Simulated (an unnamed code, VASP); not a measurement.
# MnS (Browneite): VASP beside the unnamed code

One calculation is typed for both programs; each brings its own data sets and cutoff. How far apart do they land? The cell comes out of the VASP series on this material, whose earlier steps may have relaxed, scaled or displaced it; both programs get it as it stands.

Calculated with the unnamed code; plane waves, with VASP 6.6.1 beside it; relaxation of cell and atoms at PBEsol with D3(BJ) and relaxation of cell and atoms at LDA, DFT+U.

## (1) The starting structure

Symmetry: R3m, No. 160, trigonal system. The conventional cell has a = 3.834 Å, b = 3.834 Å, c = 8.756 Å, α = 90.00°, β = 90.00°, γ = 120.00°. Nearest to Mn lie 4 S at 2.22 to 2.32 Å. Nearest to S lie 4 Mn at 2.22 to 2.32 Å. Farther neighbours and most contacts between anions are not listed.

Structure file:

```cif
data_structure
_symmetry_space_group_name_H-M 'P 1'
_symmetry_Int_Tables_number 1
_cell_length_a 3.8340
_cell_length_b 3.8340
_cell_length_c 7.3262
_cell_angle_alpha 58.445
_cell_angle_beta 58.445
_cell_angle_gamma 60.000
_cell_volume 74.31
loop_
_atom_site_label
_atom_site_type_symbol
_atom_site_fract_x
_atom_site_fract_y
_atom_site_fract_z
_atom_site_occupancy
Mn1 Mn 0.00168 0.00168 0.99748 1
Mn2 Mn 0.00168 0.00168 0.49748 1
S3 S 0.74832 0.74832 0.37752 1
S4 S 0.74832 0.74832 0.87752 1
```

## (2) VASP: relaxation of cell and atoms, PBEsol with D3(BJ)

The relaxed volume is the usual yardstick between codes: its relative difference is about their pressure difference at one cell divided by the bulk modulus.

Lines of VASP's logs that name or quote its potential files are left out.

The input, INCAR:

```
SYSTEM = MnS
PREC = Accurate
ENCUT = 450
EDIFF = 1E-06
NELM = 100
ISMEAR = 0
SIGMA = 0.03
LREAL = .FALSE.
ALGO = Normal
GGA = PS
IVDW = 12
NBANDS = 27
ISPIN = 2
MAGMOM = 4 -4 0 0
LMAXMIX = 4
LORBIT = 11
LWAVE = .FALSE.
LCHARG = .FALSE.
KPAR = 4
IBRION = 2
NSW = 50
ISIF = 3
EDIFFG = -0.004
```

The input, POSCAR:

```
MnS
1.0
    0.0000000000      2.7110136190      2.7110136190
    2.7110136190      0.0000000000      2.7110136190
    5.1774890778      5.1774890778      0.2445381602
Mn S
2 2
Direct
    0.0016789012      0.0016789012      0.9974816483
    0.0016789012      0.0016789012      0.4974816483
    0.7483210988      0.7483210988      0.3775183517
    0.7483210988      0.7483210988      0.8775183517
```

The input, KPOINTS:

```
Automatic mesh
0
Gamma
6 6 6
0 0 0
```

The projector-augmented-wave data sets are Mn_pv and S (PBE family, release 64).

Run with:

```
> mpirun -np 4 vasp_std
```

Numbers of over 12 decimals in the logs are rounded to 6 here.

The program printed:

```text
[banner, memory and clock lines left out]
running    4 mpi-ranks, on    1 nodes
 distrk:  each k-point on    1 cores,    4 groups
 distr:  one band on    1 cores,    1 groups

 POSCAR found type information on POSCAR MnS
 POSCAR found :  2 types and       4 ions
|                                                                             |
|               ----> ADVICE to this user running VASP <----                  |
|                                                                             |
|     You enforced a specific xc type in the INCAR file but a different       |
|     [... a line on the potential file left out ...]
|     I HOPE YOU KNOW WHAT YOU ARE DOING!                                     |
|                                                                             |

 LDA part: xc-table for (Slater+PW92), standard interpolation
 POSCAR, INCAR and KPOINTS ok, starting setup
 FFT: planning ... GRIDC
 FFT: planning ... GRID_SOFT
 FFT: planning ... GRID
 WAVECAR not read
 entering main loop
       N       E                     dE             d eps       ncg     rms          rms(c)
DAV:   1     0.357026434885E+03    0.35703E+03   -0.19628E+04  3688   0.136E+03
DAV:   2    -0.499756252836E+01   -0.36202E+03   -0.35002E+03  3499   0.395E+02
DAV:   3    -0.320276773679E+02   -0.27030E+02   -0.26601E+02  3862   0.114E+02
DAV:   4    -0.327871193603E+02   -0.75944E+00   -0.75709E+00  4011   0.193E+01
DAV:   5    -0.328014554010E+02   -0.14336E-01   -0.14332E-01  4051   0.298E+00    0.180E+01
DAV:   6    -0.307254895025E+02    0.20760E+01   -0.26004E+01  3751   0.511E+01    0.157E+01
DAV:   7    -0.301186423990E+02    0.60685E+00   -0.63371E+00  3689   0.283E+01    0.904E+00
DAV:   8    -0.301620169419E+02   -0.43375E-01   -0.48639E-01  4245   0.375E+00    0.487E+00
DAV:   9    -0.301278610244E+02    0.34156E-01   -0.12393E-01  3961   0.356E+00    0.118E+00
DAV:  10    -0.301394407799E+02   -0.11580E-01   -0.39228E-02  3732   0.167E+00    0.334E-01
DAV:  11    -0.301396298769E+02   -0.18910E-03   -0.32629E-03  4203   0.325E-01    0.129E-01
DAV:  12    -0.301397077099E+02   -0.77833E-04   -0.40182E-04  3735   0.139E-01    0.105E-01
DAV:  13    -0.301397140839E+02   -0.63741E-05   -0.56732E-05  4284   0.606E-02    0.691E-02
DAV:  14    -0.301397256323E+02   -0.11548E-04   -0.25480E-05  3725   0.438E-02    0.214E-02
DAV:  15    -0.301397277797E+02   -0.21474E-05   -0.32562E-06  3349   0.119E-02    0.652E-03
DAV:  16    -0.301397276856E+02    0.94070E-07   -0.45704E-07  2007   0.625E-03
   1 F= -.31495738E+02 E0= -.31495738E+02  d E =-.314957E+02  mag=    -0.0000
[... from here on, the cycles between the ionic steps are left out ...]
   2 F= -.31495942E+02 E0= -.31495942E+02  d E =-.204140E-03  mag=     0.0000
   3 F= -.31495939E+02 E0= -.31495939E+02  d E =-.200771E-03  mag=     0.0000
   4 F= -.31495942E+02 E0= -.31495942E+02  d E =-.203604E-03  mag=    -0.0000
   5 F= -.31495942E+02 E0= -.31495942E+02  d E =-.204083E-03  mag=    -0.0000
   6 F= -.31495942E+02 E0= -.31495942E+02  d E =-.203884E-03  mag=     0.0000
   7 F= -.31495965E+02 E0= -.31495965E+02  d E =-.228070E-04  mag=     0.0000
   8 F= -.31496006E+02 E0= -.31496006E+02  d E =-.636817E-04  mag=     0.0000
   9 F= -.31495964E+02 E0= -.31495964E+02  d E =-.223304E-04  mag=    -0.0000
  10 F= -.31496010E+02 E0= -.31496010E+02  d E =-.682905E-04  mag=     0.0000
  11 F= -.31496024E+02 E0= -.31496024E+02  d E =-.137855E-04  mag=     0.0000
 ZBRENT: can't locate minimum, use default step
 trial-energy change:   -0.000014  1 .order   -0.000013   -0.000014   -0.000013
 step:   0.9517(harm=  3.3870)  dis= 0.00039  next Energy=   -31.496108 (dE=-0.976E-04)
 bond charge predicted
       N       E                     dE             d eps       ncg     rms          rms(c)
DAV:   1    -0.301342809603E+02   -0.31199E-03   -0.14776E-02  4184   0.163E+00    0.153E-01
DAV:   2    -0.301341557760E+02    0.12518E-03   -0.23107E-03  3648   0.451E-01    0.894E-02
DAV:   3    -0.301340781054E+02    0.77671E-04   -0.21088E-04  4134   0.150E-01    0.547E-02
DAV:   4    -0.301340525070E+02    0.25598E-04   -0.61855E-05  3796   0.583E-02    0.213E-02
DAV:   5    -0.301340509346E+02    0.15724E-05   -0.78987E-06  3936   0.203E-02    0.847E-03
DAV:   6    -0.301340507098E+02    0.22484E-06   -0.80685E-07  1950   0.895E-03
  12 F= -.31496035E+02 E0= -.31496035E+02  d E =-.250106E-04  mag=    -0.0000
 curvature:  -2.82 expect dE=-0.273E-04 dE for cont linesearch -0.678E-06
 trial: gam= 0.00000 g(F)=  0.131E-05 g(S)=  0.839E-05 ort =-0.758E-05 (trialstep = 0.381E+00)
 search vector abs. value=  0.969E-05
 reached required accuracy - stopping structural energy minimisation
```

OUTCAR, selected parts (step 2):

```text
ion  position               nearest neighbor table
   1  0.002  0.002  0.997-   3 2.22   4 2.32   4 2.32   4 2.32
   2  0.002  0.002  0.497-   4 2.22   3 2.32   3 2.32   3 2.32
   3  0.748  0.748  0.378-   1 2.22   2 2.32   2 2.32   2 2.32
   4  0.748  0.748  0.878-   2 2.22   1 2.32   1 2.32   1 2.32

  LATTYP: Found a trigonal (rhomboedric) cell.
 ALAT       =     6.2428675726
 COS(alpha) =     0.8114202075

 Subroutine GETGRP returns: Found  6 space group operations
 (whereof  6 operations were pure point group operations)

The static configuration has the point symmetry C_3v.

 Found     32 irreducible k-points:

   k-points           NKPTS =     32   k-points in BZ     NKDIM =     32   number of bands    NBANDS=     27

   dimension x,y,z NGX =    28 NGY =   28 NGZ =   54
   dimension x,y,z NGXF=    56 NGYF=   56 NGZF=  108

   ENCUT  =  450.0 eV  33.07 Ry    5.75 a.u.   6.63  6.63 12.67*2*pi/ulx,y,z

   NELECT =      38.0000    total number of electrons

 k-points in reciprocal lattice and weights: Automatic mesh
   0.00000000  0.00000000  0.00000000       0.005
   0.16666667  0.00000000 -0.00000000       0.028
   0.33333333  0.00000000 -0.00000000       0.028
   0.50000000  0.00000000 -0.00000000       0.014
   0.16666667  0.16666667 -0.00000000       0.028
   0.33333333  0.16666667 -0.00000000       0.056
   0.50000000  0.16666667 -0.00000000       0.056
  -0.33333333  0.16666667  0.00000000       0.056
  -0.16666667  0.16666667  0.00000000       0.028
[...]
0.00000000  0.00000000  0.50000000       0.005
   0.50000000  0.00000000  0.50000000       0.014

 Edisp (eV)   -1.36206

 average (electrostatic) potential at core
       1 -68.9161       2 -68.9161       3 -86.3021       4 -86.3021

 E-fermi :   5.7979

 spin component 1
 k-point     1 :       0.0000    0.0000    0.0000
  band No.  band energies     occupation
    ...
     15       3.3447      1.00000
     16       3.3447      1.00000
     17       4.8136      1.00000
     18       5.6811      1.00000
     19       5.6811      1.00000
     20       6.7762      0.00000
     21       6.7762      0.00000
     22       7.7995      0.00000
     23       8.5712      0.00000
     24       8.8216      0.00000
    ...

 k-point     2 :       0.1667    0.0000   -0.0000
  band No.  band energies     occupation
    ...
     15       3.2825      1.00000
     16       3.3223      1.00000
     17       4.5077      1.00000
     18       5.1220      1.00000
     19       5.4162      1.00000
     20       6.6415      0.00000
     21       6.6874      0.00000
     22       7.8159      0.00000
     23       8.4248      0.00000
     24       8.5506      0.00000
    ...

 k-point     3 :       0.3333    0.0000   -0.0000
  band No.  band energies     occupation
    ...
     15       3.1449      1.00000
     16       3.2899      1.00000
     17       3.9492      1.00000
     18       4.5991      1.00000
     19       4.9173      1.00000
     20       6.3365      0.00000
     21       6.6410      0.00000
     22       7.1382      0.00000
     23       7.8133      0.00000
     24       7.9548      0.00000
    ...

 k-point     4 :       0.5000    0.0000   -0.0000
  band No.  band energies     occupation
    ...
     15       3.2834      1.00000
     16       3.2981      1.00000
     17       3.4862      1.00000
     18       4.5595      1.00000
     19       4.6693      1.00000
     20       6.3234      0.00000
     21       6.6075      0.00000
     22       6.7306      0.00000
     23       7.5256      0.00000
     24       7.5670      0.00000
    ...

 k-point     5 :       0.1667    0.1667   -0.0000
  band No.  band energies     occupation
    ...
     15       3.2236      1.00000
     16       3.2883      1.00000
     17       4.6308      1.00000
     18       5.2206      1.00000
     19       5.3000      1.00000
     20       6.4575      0.00000
     21       6.9565      0.00000
     22       8.0687      0.00000
     23       8.1525      0.00000
     24       8.3023      0.00000
    ...

 k-point     6 :       0.3333    0.1667   -0.0000
  band No.  band energies     occupation
    ...
     15       3.1111      1.00000
     16       3.2818      1.00000
     17       4.2626      1.00000
     18       4.6655      1.00000
     19       5.0705      1.00000
     20       6.3501      0.00000
     21       6.6358      0.00000
     22       7.3911      0.00000
     23       7.7008      0.00000
     24       8.0815      0.00000
    ...

 Edisp (eV)   -1.36198

  Total       0.01398     0.01398     0.01398     0.00427    -0.00427    -0.00427
  in kB       0.30270     0.30270     0.30270     0.09243    -0.09243    -0.09243
  external pressure =        0.30 kB  Pullay stress =        0.00 kB

  energy-cutoff  :      450.00
  volume of cell :       73.98
      direct lattice vectors                 reciprocal lattice vectors
     0.000000000  2.711367778  2.711367778    -0.189186435  0.179631107  0.189186435
     2.711367778  0.000000000  2.711367778     0.179631107 -0.189186435  0.189186435
     5.162015220  5.162015220  0.260720336     0.099370882  0.099370882 -0.099370882

 POSITION                                       TOTAL-FORCE (eV/Angst)
 -----------------------------------------------------------------------------------
      5.15143      5.15143      0.27130        -0.001502     -0.001502      0.001502
      2.57042      2.57042      0.14094        -0.001502     -0.001502      0.001502
      3.97987      3.97987      4.15424         0.001502      0.001502     -0.001502
      6.56087      6.56087      4.28460         0.001502      0.001502     -0.001502
 -----------------------------------------------------------------------------------
    total drift:                                0.000958      0.000958     -0.001201

  FREE ENERGIE OF THE ION-ELECTRON SYSTEM (eV)
  ---------------------------------------------------
  free  energy   TOTEN  =       -31.4960352318 eV

  energy  without entropy=      -31.4960352317  energy(sigma->0) =      -31.49603523

 reached required accuracy - stopping structural energy minimisation

 total charge
# of ion       s       p       d       tot
------------------------------------------
    1        0.299   6.273   5.036  11.607
    2        0.299   6.273   5.036  11.607
    3        1.312   2.450   0.000   3.761
    4        1.312   2.450   0.000   3.761
--------------------------------------------------
tot          3.221  17.445  10.072  30.737

 magnetization (x)
# of ion       s       p       d       tot
------------------------------------------
    1        0.025   0.054   3.681   3.760
    2       -0.025  -0.054  -3.681  -3.760
    3       -0.005  -0.016   0.000  -0.021
    4        0.005   0.016   0.000   0.021
--------------------------------------------------
tot          0.000   0.000  -0.000  -0.000

[... 1 further part left out ...]
```

CONTCAR:

```
MnS
   1.00000000000000
     0.0000000000000000    2.7113677778208949    2.7113677778208949
     2.7113677778208949    0.0000000000000000    2.7113677778208949
     5.1620152200839557    5.1620152200839557    0.2607203355578345
  Mn              S
     2     2
Direct
     0.0021033892112252    0.0021033892112252    0.9968449162831674
     0.0021033892112252    0.0021033892112252    0.4968449162831676
     0.7478966107887749    0.7478966107887749    0.3781550837168324
     0.7478966107887749    0.7478966107887749    0.8781550837168326
```

The magnetic state follows from one typed start and may not be the lowest.

[end of part 1 of 2]

[Lines on the potential files, build, host, timing and source positions are cut from VASP's logs without a mark.]

[Logs are printed without paths, hosts, clocks, repeated set-up lines and the standing remarks that a program may print on its own settings, such as how far it seeks lower states.]

[Hosts, paths, dates, database ids (printed as entryN), source tags and the programs' standing remarks are cut or masked in the printed files.]
